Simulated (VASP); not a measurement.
# Rb3Na (I4/mmm) in VASP: single point with PBEsol

Aim: the single point of Rb3Na with PBEsol.

All numbers are computed with VASP 6.6.1; they aren't measurements. Logs are shortened: lines on timing, memory, paths and dates and some standing lists are left out, and cuts for length are marked.

**1. The cell of the first run**

The structure is tetragonal, space group I4/mmm (No. 139). Conventional cell: a = 6.782 Å, b = 6.782 Å, c = 13.421 Å, α = 90.00°, β = 90.00°, γ = 90.00°.

**2. Single point, PBEsol**

Contents of INCAR:

```
PREC     = Accurate       # precision mode
ENCUT    = 500            # plane-wave cutoff, eV
EDIFF    = 1E-6           # SCF threshold, eV
ISMEAR   = 1              # smearing method
SIGMA    = 0.1            # smearing width, eV
LREAL    = F              # projectors in reciprocal space
LASPH    = T              # aspherical terms in the spheres
NELM     = 120            # most SCF steps
ALGO     = Normal         # electronic algorithm
ISIF     = 2              # what is computed and relaxed
LWAVE    = F              # write WAVECAR
LCHARG   = T              # write CHGCAR
GGA      = PS             # functional
LELF     = T              # ELF
LVHAR    = T            
NBANDS   = 25             # bands
ISYM     = 0            
GGA_COMPAT= F
```

Contents of KPOINTS:

```
Automatic mesh
0
Gamma
  4 4 5
```

Contents of POSCAR:

```
Rb3Na
1.0
   -3.3912415000      3.3912415000      6.7106715000
    3.3912415000     -3.3912415000      6.7106715000
    3.3912415000      3.3912415000     -6.7106715000
Rb Na
3 1
Direct
    0.7500000000      0.2500000000      0.5000000000
    0.2500000000      0.7500000000      0.5000000000
    0.5000000000      0.5000000000      0.0000000000
    0.0000000000      0.0000000000      0.0000000000
```

Potentials or basis: VASP PAW PBE potentials, release 64 (Rb_sv, Na_pv).

Launch:

```sh
> cat potpaw_PBE.64/Rb_sv/POTCAR potpaw_PBE.64/Na_pv/POTCAR > POTCAR
> mpirun -np 1 vasp_std > vasp.out
```

OUTCAR:

```text
PREC = Accurate
   ENCUT = 500
   EDIFF = 1E-6
   ISMEAR = 1
   LREAL = F
   LASPH = T
   NELM = 120
   ISIF = 2
   GGA = PS
   ISYM = 0

 ion  position               nearest neighbor table
   1  0.750  0.250  0.500-   3 4.77   3 4.77   3 4.77   3 4.77   2 4.80   2 4.80   2 4.80   2 4.80

   2  0.250  0.750  0.500-   3 4.77   3 4.77   3 4.77   3 4.77   1 4.80   1 4.80   1 4.80   1 4.80

   3  0.500  0.500  0.000-   2 4.77   1 4.77   1 4.77   2 4.77   1 4.77   2 4.77   2 4.77   1 4.77

   4  0.000  0.000  0.000-

IMPORTANT INFORMATION: All symmetrisations will be switched off!
NOSYMM: (Re-)initialisation of all symmetry stuff for point group C_1.

----------------------------------------------------------------------------------------

                                     Primitive cell

  volume of cell :     308.7048

  direct lattice vectors                    reciprocal lattice vectors
    -3.391241500  3.391241500  6.710671500     0.000000000  0.147438630  0.074508192
     3.391241500 -3.391241500  6.710671500     0.147438630  0.000000000  0.074508192
     3.391241500  3.391241500 -6.710671500     0.147438630  0.147438630  0.000000000

  length of vectors
     8.248281627  8.248281627  8.248281627     0.165195703  0.165195703  0.208509710

  position of ions in fractional coordinates (direct lattice)
     0.750000000  0.250000000  0.500000000
     0.250000000  0.750000000  0.500000000
     0.500000000  0.500000000  0.000000000
     0.000000000  0.000000000  0.000000000

  ion indices of the primitive-cell ions
   primitive index   ion index
                 1           1
                 2           2
                 3           3
                 4           4

----------------------------------------------------------------------------------------

 KPOINTS: Automatic mesh

Automatic generation of k-mesh.
 Grid dimensions read from file:
 generate k-points for:    4    4    5

 Generating k-lattice:

  Cartesian coordinates                     Fractional coordinates (reciprocal lattice)
     0.000000000  0.036859657  0.018627048     0.250000000  0.000000000  0.000000000
     0.036859657  0.000000000  0.018627048     0.000000000  0.250000000  0.000000000
     0.029487726  0.029487726  0.000000000     0.000000000  0.000000000  0.200000000

  Length of vectors
     0.041298926  0.041298926  0.041701942

  Shift w.r.t. Gamma in fractional coordinates (k-lattice)
     0.000000000  0.000000000  0.000000000

 -----------------------------------------------------------------------------
|                                                                             |
|           W    W    AA    RRRRR   N    N  II  N    N   GGGG   !!!           |
|           W    W   A  A   R    R  NN   N  II  NN   N  G    G  !!!           |
|           W    W  A    A  R    R  N N  N  II  N N  N  G       !!!           |
|           W WW W  AAAAAA  RRRRR   N  N N  II  N  N N  G  GGG   !            |
|           WW  WW  A    A  R   R   N   NN  II  N   NN  G    G                |
|           W    W  A    A  R    R  N    N  II  N    N   GGGG   !!!           |
|                                                                             |
|     Your reciprocal lattice and k-lattice belong to different lattice       |
|     classes:                                                                |
|                                                                             |
|        The reciprocal lattice is body-centered tetragonal,                  |
|        whereas your k-lattice is base-centered monoclinic.                  |
|                                                                             |
|     Results are often still useful ...                                      |
|                                                                             |
 -----------------------------------------------------------------------------

 WARNING: IBZKPT: internal override: KBLOWUP is changed to .FALSE.
      ... skipping the blow-up phase ...

 Subroutine IBZKPT returns following result:
 ===========================================

 Found     42 irreducible k-points:

 Following reciprocal coordinates:
            Coordinates               Weight
  0.000000  0.000000  0.000000      1.000000
  0.250000  0.000000 -0.000000      2.000000
  0.500000  0.000000 -0.000000      1.000000
  0.000000  0.250000 -0.000000      2.000000
  0.250000  0.250000 -0.000000      2.000000
  0.500000  0.250000  0.000000      2.000000
[... 16 lines left out ...]
 -0.000000 -0.250000  0.200000      2.000000
  0.250000 -0.250000  0.200000      2.000000
 [... further k-points ...]
   k-points           NKPTS =     42   k-points in BZ     NKDIM =     42   number of bands    NBANDS=     25
   number of dos      NEDOS =    301   number of ions     NIONS =      4
   total plane-waves  NPLWV = 216000
   dimension x,y,z NGX =    60 NGY =   60 NGZ =   60
   dimension x,y,z NGXF=   120 NGYF=  120 NGZF=  120
   ions per type =               3   1
   NGX,Y,Z   is equivalent  to a cutoff of  12.09, 12.09, 12.09 a.u.
   NGXF,Y,Z  is equivalent  to a cutoff of  24.19, 24.19, 24.19 a.u.
 SYSTEM =  unknown system
   PREC   = accura    normal or accurate (medium, high low for compatibility)
   ISTART =      0    job   : 0-new  1-cont  2-samecut
   ICHARG =      2    charge: 1-file 2-atom 10-const
   ISPIN  =      1    spin polarized calculation?
   LNONCOLLINEAR =      F non collinear calculations
   LSORBIT =      F    spin-orbit coupling
   LASPH  =      T    aspherical Exc in radial PAW
   ENCUT  =  500.0 eV  36.75 Ry    6.06 a.u.  15.04 15.04 15.04*2*pi/ulx,y,z
   NELM   =    120;   NELMIN=  2; NELMDL= -5     # of ELM steps
   EDIFF  = 0.1E-05   stopping-criterion for ELM
   LREAL  =      F    real-space projection
   EDIFFG = 0.1E-04   stopping-criterion for IOM
   NSW    =      0    number of steps for IOM
   IBRION =     -1    ionic relax: 0-MD 1-quasi-New 2-CG
   NFREE  =      0    steps in history (QN), initial steepest desc. (CG)
   ISIF   =      2    stress and relaxation
   ISYM   =      0    0-nonsym 1-usesym 2-fastsym
   POTIM  = 0.5000    time-step for ionic-motion
   TEBEG  =    0.0;   TEEND  =   0.0 temperature during run
   PSTRESS=    0.0 pullay stress
   NELECT =      34.0000    total number of electrons
   NUPDOWN=      -1.0000    fix difference up-down
   EMIN   =  10.00;   EMAX   =-10.00  energy-range for DOS
   EFERMI =   0.00;   METHOD = LEGACY
   ISMEAR =     1;   SIGMA  =   0.10  broadening in eV -4-tet -1-fermi 0-gaus
   EFERMI_NEDOS =   21; number of points for ismear=-14 and -15
   IALGO  =     38    algorithm
   IMIX   =      4    mixing-type and parameters
     AMIX     =   0.40;   BMIX     =  1.00
     AMIX_MAG =   1.60;   BMIX_MAG =  1.00
  volume/ion in A,a.u.               =      77.18       520.81
  Fermi-wavevector in a.u.,A,eV,Ry     =   0.784730  1.482924  8.378474  0.615800
  Thomas-Fermi vector in A             =   1.888921
   LORBIT       =      0    0 simple, 1 ext, 2 COOP (PROOUT), +10 PAW based schemes
   GGA     = PS    functional components
   LHFCALC =     F    Hartree Fock is set to
   AEXX    =    0.0000 exact exchange contribution
   IVDW    =     0    specifies the selected vdW correction
   LEPSILON=     F    determine dielectric tensor
   LRPA    =     F    only Hartree local field effects (RPA)
 non-spin polarized calculation
 Methfessel and Paxton  Order N= 1 SIGMA  =   0.10
  energy-cutoff  :      500.00
  volume of cell :      308.70
 maximum number of plane-waves:      7880
   NGX = 31   NGY = 31   NGZ = 31

 number of electron      34.0000006 magnetization

 Free energy of the ion-electron system (eV)
  ---------------------------------------------------
  ext. energy  EPLUGINS =         0.00000000
  ---------------------------------------------------
  free energy    TOTEN  =        -4.36154155 eV

  energy without entropy =       -4.35748084  energy(sigma->0) =       -4.36018798

 E-fermi :  -0.0912     XC(G=0):  -5.6767

 val. band max:       -0.1089137258   @ k =   0.5000   0.5000   0.2000
 cond. band min:      -0.0782742816   @ k =   0.2500   0.0000   0.4000
 fundamental gap:      0.0306394442
 Fermi energy:        -0.0911819775

 k-point     1 :       0.0000    0.0000    0.0000
  band No.  band energies     occupation
      1     -28.8547      2.00000
      2     -28.8440      2.00000
      3     -28.8405      2.00000
      4     -25.1625      2.00000
      5     -25.1616      2.00000
      6     -25.1595      2.00000
[... 17 lines left out ...]
     24       2.0019      0.00000
     25       2.1269      0.00000

 k-point     2 :       0.2500    0.0000   -0.0000
  band No.  band energies     occupation
      1     -28.8540      2.00000
      2     -28.8439      2.00000
      3     -28.8413      2.00000
      4     -25.1625      2.00000
      5     -25.1616      2.00000
      6     -25.1595      2.00000
[... 17 lines left out ...]
     24       2.1099      0.00000
     25       2.2387      0.00000

 k-point     3 :       0.5000    0.0000   -0.0000
  band No.  band energies     occupation
      1     -28.8533      2.00000
      2     -28.8431      2.00000
      3     -28.8427      2.00000
      4     -25.1625      2.00000
      5     -25.1616      2.00000
      6     -25.1595      2.00000
[... 552 lines left out ...]
 k-point    23 :      -0.0000   -0.2500    0.2000
  band No.  band energies     occupation
      1     -28.8541      2.00000
      2     -28.8440      2.00000
      3     -28.8410      2.00000
      4     -25.1625      2.00000
      5     -25.1616      2.00000
      6     -25.1595      2.00000
[... 17 lines left out ...]
     24       2.1176      0.00000
     25       2.2101      0.00000

 k-point    24 :       0.2500   -0.2500    0.2000
  band No.  band energies     occupation
      1     -28.8534      2.00000
      2     -28.8430      2.00000
      3     -28.8427      2.00000
      4     -25.1625      2.00000
      5     -25.1616      2.00000
      6     -25.1595      2.00000
[... 17 lines left out ...]
     24       2.4024      0.00000
     25       2.5460      0.00000

 [... further k-points ...]

------------------------ aborting loop because EDIFF is reached ----------------------------------------

  FORCE on cell =-STRESS in cart. coord.  units (eV):
  Direction    XX          YY          ZZ          XY          YZ          ZX
  --------------------------------------------------------------------------------------
  -------------------------------------------------------------------------------------
  Total       -0.4337421     -0.4337396     -0.4948124      0.0367792      0.0181257      0.0181378
  in kB       -2.2511207     -2.2511077     -2.5680754      0.1908838      0.0940724      0.0941352
  external PRESSURE =      -2.3567680 kB  Pullay stress =       0.0000000 kB

 VOLUME and BASIS-vectors are now :
 -----------------------------------------------------------------------------
  energy-cutoff  :      500.00
  volume of cell :      308.70
      direct lattice vectors                 reciprocal lattice vectors
    -3.391241500  3.391241500  6.710671500     0.000000000  0.147438630  0.074508192
     3.391241500 -3.391241500  6.710671500     0.147438630  0.000000000  0.074508192
     3.391241500  3.391241500 -6.710671500     0.147438630  0.147438630  0.000000000

 POSITION                                       TOTAL-FORCE (eV/Angst)
 -----------------------------------------------------------------------------------
     -0.00000      3.39124      3.35534         0.000224     -0.000222      0.000004
      3.39124     -0.00000      3.35534        -0.000223      0.000232     -0.000003
      0.00000      0.00000      6.71067        -0.000001     -0.000002      0.000002
      0.00000      0.00000      0.00000         0.000000     -0.000009     -0.000003
 -----------------------------------------------------------------------------------
    total drift:                                0.000002     -0.000012      0.000001

  FREE ENERGIE OF THE ION-ELECTRON SYSTEM (eV)
  ---------------------------------------------------
  free  energy   TOTEN  =        -4.3615415537 eV

  energy  without entropy=       -4.3574808437  energy(sigma->0) =       -4.36018798
```

Run time: 4.6 min. Hardware: 1 thread of AMD EPYC 7R13 (Zen 3), shared host; peak memory 0.6 GiB.

Results:

```
Free energy            : -4.3615 eV
Pressure               : -0.2 GPa
Band gap on the k mesh : zero (bands 17 and 18 overlap by 1.23 eV)
```

Caveat: the PAW data sets were made with another functional, which shifts forces and pressure a little.

The gap in the log of VASP goes by the Fermi energy; the results here count the filled bands.